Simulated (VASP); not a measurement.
# NaCeS2 (P4/mmm) in VASP: single point with PBEsol+U

Aim: the single point of NaCeS2 with PBEsol+U.

Everything below comes from runs of VASP 6.6.1. Logs are shortened: lines on timing, memory, paths and dates and some standing lists are left out, and cuts for length are marked.

### Step 1. The cell of the first run

The structure is tetragonal, space group P4/mmm (No. 123). The conventional cell has a = 4.085 Å, b = 4.085 Å, c = 5.597 Å, α = 90.00°, β = 90.00°, γ = 90.00°. Ce (site symmetry 4/mmm) has 6 S at 2.80 to 2.89 Å within 3.7 Å. Na (site symmetry 4/mmm) has 6 S at 2.80 to 2.89 Å within 3.7 Å. S (site symmetry 4/mmm) has 2 Na at 2.80 Å and 4 Ce at 2.89 Å within 3.7 Å. Within 3.7 Å of S (site symmetry 4/mmm) lie 2 Ce at 2.80 Å and 4 Na at 2.89 Å.

### Step 2. Single point, PBEsol+U, collinear spin, antiferromagnetic start

INCAR reads:

```
SYSTEM = NaCeS2
PREC     = Accurate       ! precision mode
ENCUT    = 500            ! plane-wave cutoff, eV
EDIFF    = 1E-6           ! SCF threshold, eV
ISMEAR   = 0              ! smearing method
SIGMA    = 0.05           ! smearing width, eV
LREAL    = .FALSE.        ! projectors in reciprocal space
LASPH    = .TRUE.         ! aspherical terms in the spheres
NELM     = 200            ! most SCF steps
ALGO     = Normal         ! electronic algorithm
ISIF     = 2              ! what is computed and relaxed
LWAVE    = .FALSE.        ! write WAVECAR
LCHARG   = .FALSE.        ! write CHGCAR
ISPIN    = 2              ! spin polarisation
MAGMOM   = 0.96 -0.96 0 0 0 -0.01 0 0.01 ! initial moments
LORBIT   = 11             ! projections on sites
LMAXMIX  = 6              ! l up to which the mixer works
LDAU     = .TRUE.         ! DFT+U
LDAUTYPE = 2            
LDAUL    = 3 -1 -1        ! shell
LDAUU    = 6 0 0          ! U, eV
LDAUJ    = 0 0 0        
LDAUPRINT= 1            
GGA      = PS             ! functional
NBANDS   = 45             ! bands
GGA_COMPAT= .FALSE.
```

KPOINTS reads:

```
regular mesh
0
G
  5 3 4
  0 0 0
```

POSCAR reads:

```
NaCeS2
1.0
    4.0853303100      0.0000000000      0.0000000000
    0.0000000000      8.1706606200      0.0000000000
    0.0000000000      0.0000000000      5.5965564300
Ce Na S
2 2 4
Direct
    0.5000000000      0.2500000000      0.5000000000
    0.5000000000      0.7500000000      0.5000000000
    0.0000000000      0.0000000000      0.0000000000
    0.0000000000      0.5000000000      0.0000000000
    0.0000000000      0.0000000000      0.5000000000
    0.5000000000      0.2500000000      0.0000000000
    0.0000000000      0.5000000000      0.5000000000
    0.5000000000      0.7500000000      0.0000000000
```

Potentials or basis: VASP PAW PBE potentials, release 64 (Ce, Na_pv, S).

Started as:

```bash
> cat potpaw_PBE.64/Ce/POTCAR potpaw_PBE.64/Na_pv/POTCAR potpaw_PBE.64/S/POTCAR > POTCAR
> mpirun -np 1 vasp_std > vasp.out
```

OUTCAR:

```text
SYSTEM = NaCeS2
   PREC = Accurate
   ENCUT = 500
   EDIFF = 1E-6
   ISMEAR = 0
   LREAL = .FALSE.
   LASPH = .TRUE.
   NELM = 200
   ISIF = 2
   ISPIN = 2
   LORBIT = 11
   GGA = PS

 ion  position               nearest neighbor table
   1  0.500  0.250  0.500-   6 2.80   6 2.80   7 2.89   5 2.89   5 2.89   7 2.89
   2  0.500  0.750  0.500-   8 2.80   8 2.80   5 2.89   7 2.89   5 2.89   7 2.89
   3  0.000  0.000  0.000-
   4  0.000  0.500  0.000-
   5  0.000  0.000  0.500-   1 2.89   2 2.89   1 2.89   2 2.89
   6  0.500  0.250  0.000-   1 2.80   1 2.80
   7  0.000  0.500  0.500-   1 2.89   2 2.89   1 2.89   2 2.89
   8  0.500  0.750  0.000-   2 2.80   2 2.80

  LATTYP: Found a simple orthorhombic cell.
 ALAT       =     4.0853303100
 B/A-ratio  =     1.3699152835
 C/A-ratio  =     2.0000000000

  Lattice vectors:

 A1 = (  -4.0853303100,   0.0000000000,   0.0000000000)
 A2 = (   0.0000000000,   0.0000000000,   5.5965564300)
 A3 = (   0.0000000000,   8.1706606200,   0.0000000000)

Analysis of symmetry for initial positions (statically):
=====================================================================
 Subroutine PRICEL returns following result:

  LATTYP: Found a simple tetragonal cell.
 ALAT       =     4.0853303100
 C/A-ratio  =     1.3699152835
[... 12 lines left out ...]
 Subroutine GETGRP returns: Found  8 space group operations
 (whereof  8 operations were pure point group operations)
 out of a pool of  8 trial point group operations.

The static configuration has the point symmetry D_2h.

Analysis of symmetry for dynamics (positions and initial velocities):
=====================================================================
 Subroutine PRICEL returns following result:

  LATTYP: Found a simple tetragonal cell.
 ALAT       =     4.0853303100
 C/A-ratio  =     1.3699152835
[... 12 lines left out ...]
 Subroutine GETGRP returns: Found  8 space group operations
 (whereof  8 operations were pure point group operations)
 out of a pool of  8 trial point group operations.

The dynamic configuration has the point symmetry D_2h.

Analysis of structural, dynamic, and magnetic symmetry:
=====================================================================
 Subroutine PRICEL returns following result:
[... 245 lines left out ...]

 Free energy of the ion-electron system (eV)
  ---------------------------------------------------
  ext. energy  EPLUGINS =         0.00000000
  ---------------------------------------------------
  free energy    TOTEN  =       -44.79480767 eV

  energy without entropy =      -44.79480767  energy(sigma->0) =      -44.79480767

 E-fermi :   3.9516     XC(G=0):  -9.5372

 val. band max:        3.7412076044   @ k =   0.0000   0.0000   0.0000
 cond. band min:       4.1580528161   @ k =   0.0000   0.0000   0.0000
 fundamental gap:      0.4168452118
 Fermi energy:         3.9516359873

 spin component 1

 k-point     1 :       0.0000    0.0000    0.0000
  band No.  band energies     occupation
      1     -30.1631      1.00000
      2     -29.7119      1.00000
      3     -18.1398      1.00000
      4     -18.1385      1.00000
      5     -18.1052      1.00000
      6     -18.0943      1.00000
[... 817 lines left out ...]
     42       8.2237      0.00000
     43       8.2837      0.00000
 Fermi energy:         3.9516359873

 spin component 2

 k-point     1 :       0.0000    0.0000    0.0000
  band No.  band energies     occupation
      1     -30.1631      1.00000
      2     -29.7119      1.00000
      3     -18.1398      1.00000
      4     -18.1385      1.00000
      5     -18.1052      1.00000
      6     -18.0943      1.00000
[... 817 lines left out ...]
     42       8.2237      0.00000
     43       8.2837      0.00000
 [bands above 43 left out]

------------------------ aborting loop because EDIFF is reached ----------------------------------------

  FORCE on cell =-STRESS in cart. coord.  units (eV):
  Direction    XX          YY          ZZ          XY          YZ          ZX
  --------------------------------------------------------------------------------------
  -------------------------------------------------------------------------------------
  Total        1.1895906      2.0394136      0.4940174      0.0000000      0.0000000      0.0000000
  in kB       10.2024127     17.4908398      4.2368942      0.0000000      0.0000000      0.0000000
  external PRESSURE =      10.6433822 kB  Pullay stress =       0.0000000 kB

 VOLUME and BASIS-vectors are now :
 -----------------------------------------------------------------------------
  energy-cutoff  :      500.00
  volume of cell :      186.81
      direct lattice vectors                 reciprocal lattice vectors
     4.085330310  0.000000000  0.000000000     0.244778249  0.000000000  0.000000000
     0.000000000  8.170660620  0.000000000     0.000000000  0.122389125  0.000000000
     0.000000000  0.000000000  5.596556430     0.000000000  0.000000000  0.178681304

 POSITION                                       TOTAL-FORCE (eV/Angst)
 -----------------------------------------------------------------------------------
      2.04267      2.04267      2.79828        -0.000000      0.000000      0.000000
      2.04267      6.12800      2.79828        -0.000000     -0.000000      0.000000
      0.00000      0.00000      0.00000        -0.000000      0.000000     -0.000000
      0.00000      4.08533      0.00000        -0.000000      0.000000     -0.000000
      0.00000      0.00000      2.79828        -0.000000      0.000000     -0.000000
      2.04267      2.04267      0.00000         0.000000      0.000000     -0.000000
      0.00000      4.08533      2.79828        -0.000000      0.000000     -0.000000
      2.04267      6.12800      0.00000         0.000000      0.000000     -0.000000
 -----------------------------------------------------------------------------------
    total drift:                                0.000000      0.000000     -0.000000

  FREE ENERGIE OF THE ION-ELECTRON SYSTEM (eV)
  ---------------------------------------------------
  free  energy   TOTEN  =       -44.7948076695 eV

  energy  without entropy=      -44.7948076695  energy(sigma->0) =      -44.79480767

 total charge

# of ion       s       p       d       f       tot
--------------------------------------------------
    1        2.032   5.729   0.675   1.089   9.526
    2        2.032   5.729   0.675   1.089   9.526
    3        0.055   5.993   0.000   0.000   6.048
    4        0.055   5.993   0.000   0.000   6.048
    5        1.318   2.448   0.000   0.000   3.766
    6        1.319   2.424   0.000   0.000   3.743
    7        1.318   2.448   0.000   0.000   3.766
    8        1.319   2.424   0.000   0.000   3.743
--------------------------------------------------
tot          9.449  33.188   1.351   2.178  46.165

 magnetization (x)

# of ion       s       p       d       f       tot
--------------------------------------------------
    1       -0.002  -0.003   0.015   0.980   0.990
    2        0.002   0.003  -0.015  -0.980  -0.990
    3        0.000   0.000   0.000   0.000   0.000
    4        0.000   0.000   0.000   0.000   0.000
    5        0.000   0.000   0.000   0.000   0.000
    6       -0.001  -0.008   0.000   0.000  -0.008
    7        0.000   0.000   0.000   0.000   0.000
    8        0.001   0.008   0.000   0.000   0.008
--------------------------------------------------
tot          0.000   0.000   0.000   0.000   0.000
```

OSZICAR:

```text
N       E                     dE             d eps       ncg     rms          rms(c)
DAV:   1     0.709864036163E+03    0.70986E+03   -0.25128E+04  3376   0.145E+03
DAV:   2     0.116980398356E+03   -0.59288E+03   -0.52945E+03  3699   0.356E+02
DAV:   3    -0.346475772711E+02   -0.15163E+03   -0.14523E+03  4024   0.170E+02
DAV:   4    -0.454842702666E+02   -0.10837E+02   -0.10715E+02  4899   0.485E+01
[... 27 lines left out ...]
DAV:  32    -0.447947646609E+02   -0.44753E-04   -0.57986E-05  5744   0.293E-02    0.163E-02
DAV:  33    -0.447947899470E+02   -0.25286E-04   -0.11273E-05  4854   0.186E-02    0.113E-02
DAV:  34    -0.447948064044E+02   -0.16457E-04   -0.16122E-04  5854   0.125E-01    0.693E-03
DAV:  35    -0.447948082269E+02   -0.18225E-05   -0.19865E-05  4254   0.160E-02    0.631E-03
DAV:  36    -0.447948076695E+02    0.55737E-06   -0.85032E-07  3600   0.405E-03
   1 F= -.44794808E+02 E0= -.44794808E+02  d E =-.292330E-10  mag=    -0.0000
```

Run time: 31 min. Hardware: 1 thread of Intel Xeon 8259CL, shared host; peak memory 0.48 GiB.

Results:

| Item | Value |
| --- | --- |
| Free energy | -44.7948 eV |
| Pressure | 1.1 GPa |
| Band gap on the k mesh | 0.42 eV |
| Net moment | 0.00 μB per cell |
| Site moments | Ce +0.99, -0.99; Na +0.00; S +0.00, -0.01, +0.01 (each value once) μB |
| Valence electrons inside the program's atomic spheres | Ce 9.53; Na 6.05; S 3.77, 3.74 (each value once) |

Levels at points of the mesh, in eV from the valence-band top:
Spin up:
```tsv
k point	band 29	band 30	band 31	band 32	band 33	band 34
(0.00, 0.00, 0.00)	-0.09	-0.08	0.00	0.42	3.10	3.15
(0.00, 0.00, 0.50)	-0.57	-0.47	-0.40	0.50	3.18	3.59
```
Spin down:
```csv
k point,band 27,band 28,band 29,band 30,band 31,band 32,band 33,band 34,band 35,band 36
"(0.00, 0.00, 0.00)",-0.46,-0.16,-0.09,-0.08,0.00,0.42,3.10,3.15,3.22,3.56
"(0.00, 0.00, 0.50)",-0.78,-0.59,-0.57,-0.47,-0.40,0.50,3.18,3.59,3.67,3.94
```

Eigenvalues of the final occupation matrices:
| site | spin | trace | eigenvalues |
| --- | --- | --- | --- |
| site 1 f | 1 | 1.04 | 0.00 0.00 0.00 0.01 0.01 0.02 0.98 |
| site 1 f | 2 | 0.06 | 0.00 0.00 0.00 0.00 0.01 0.01 0.02 |
| site 2 f | 1 | 0.06 | 0.00 0.00 0.00 0.00 0.01 0.01 0.02 |
| site 2 f | 2 | 1.04 | 0.00 0.00 0.00 0.01 0.01 0.02 0.98 |

Caveat: the magnetic or orbital state may not be the lowest; the antiferromagnetic order is the one typed at the start, and another may lie lower; the PAW data sets were made with another functional, which shifts forces and pressure a little; spin-orbit coupling is left out, which moves the levels of the heavy elements.
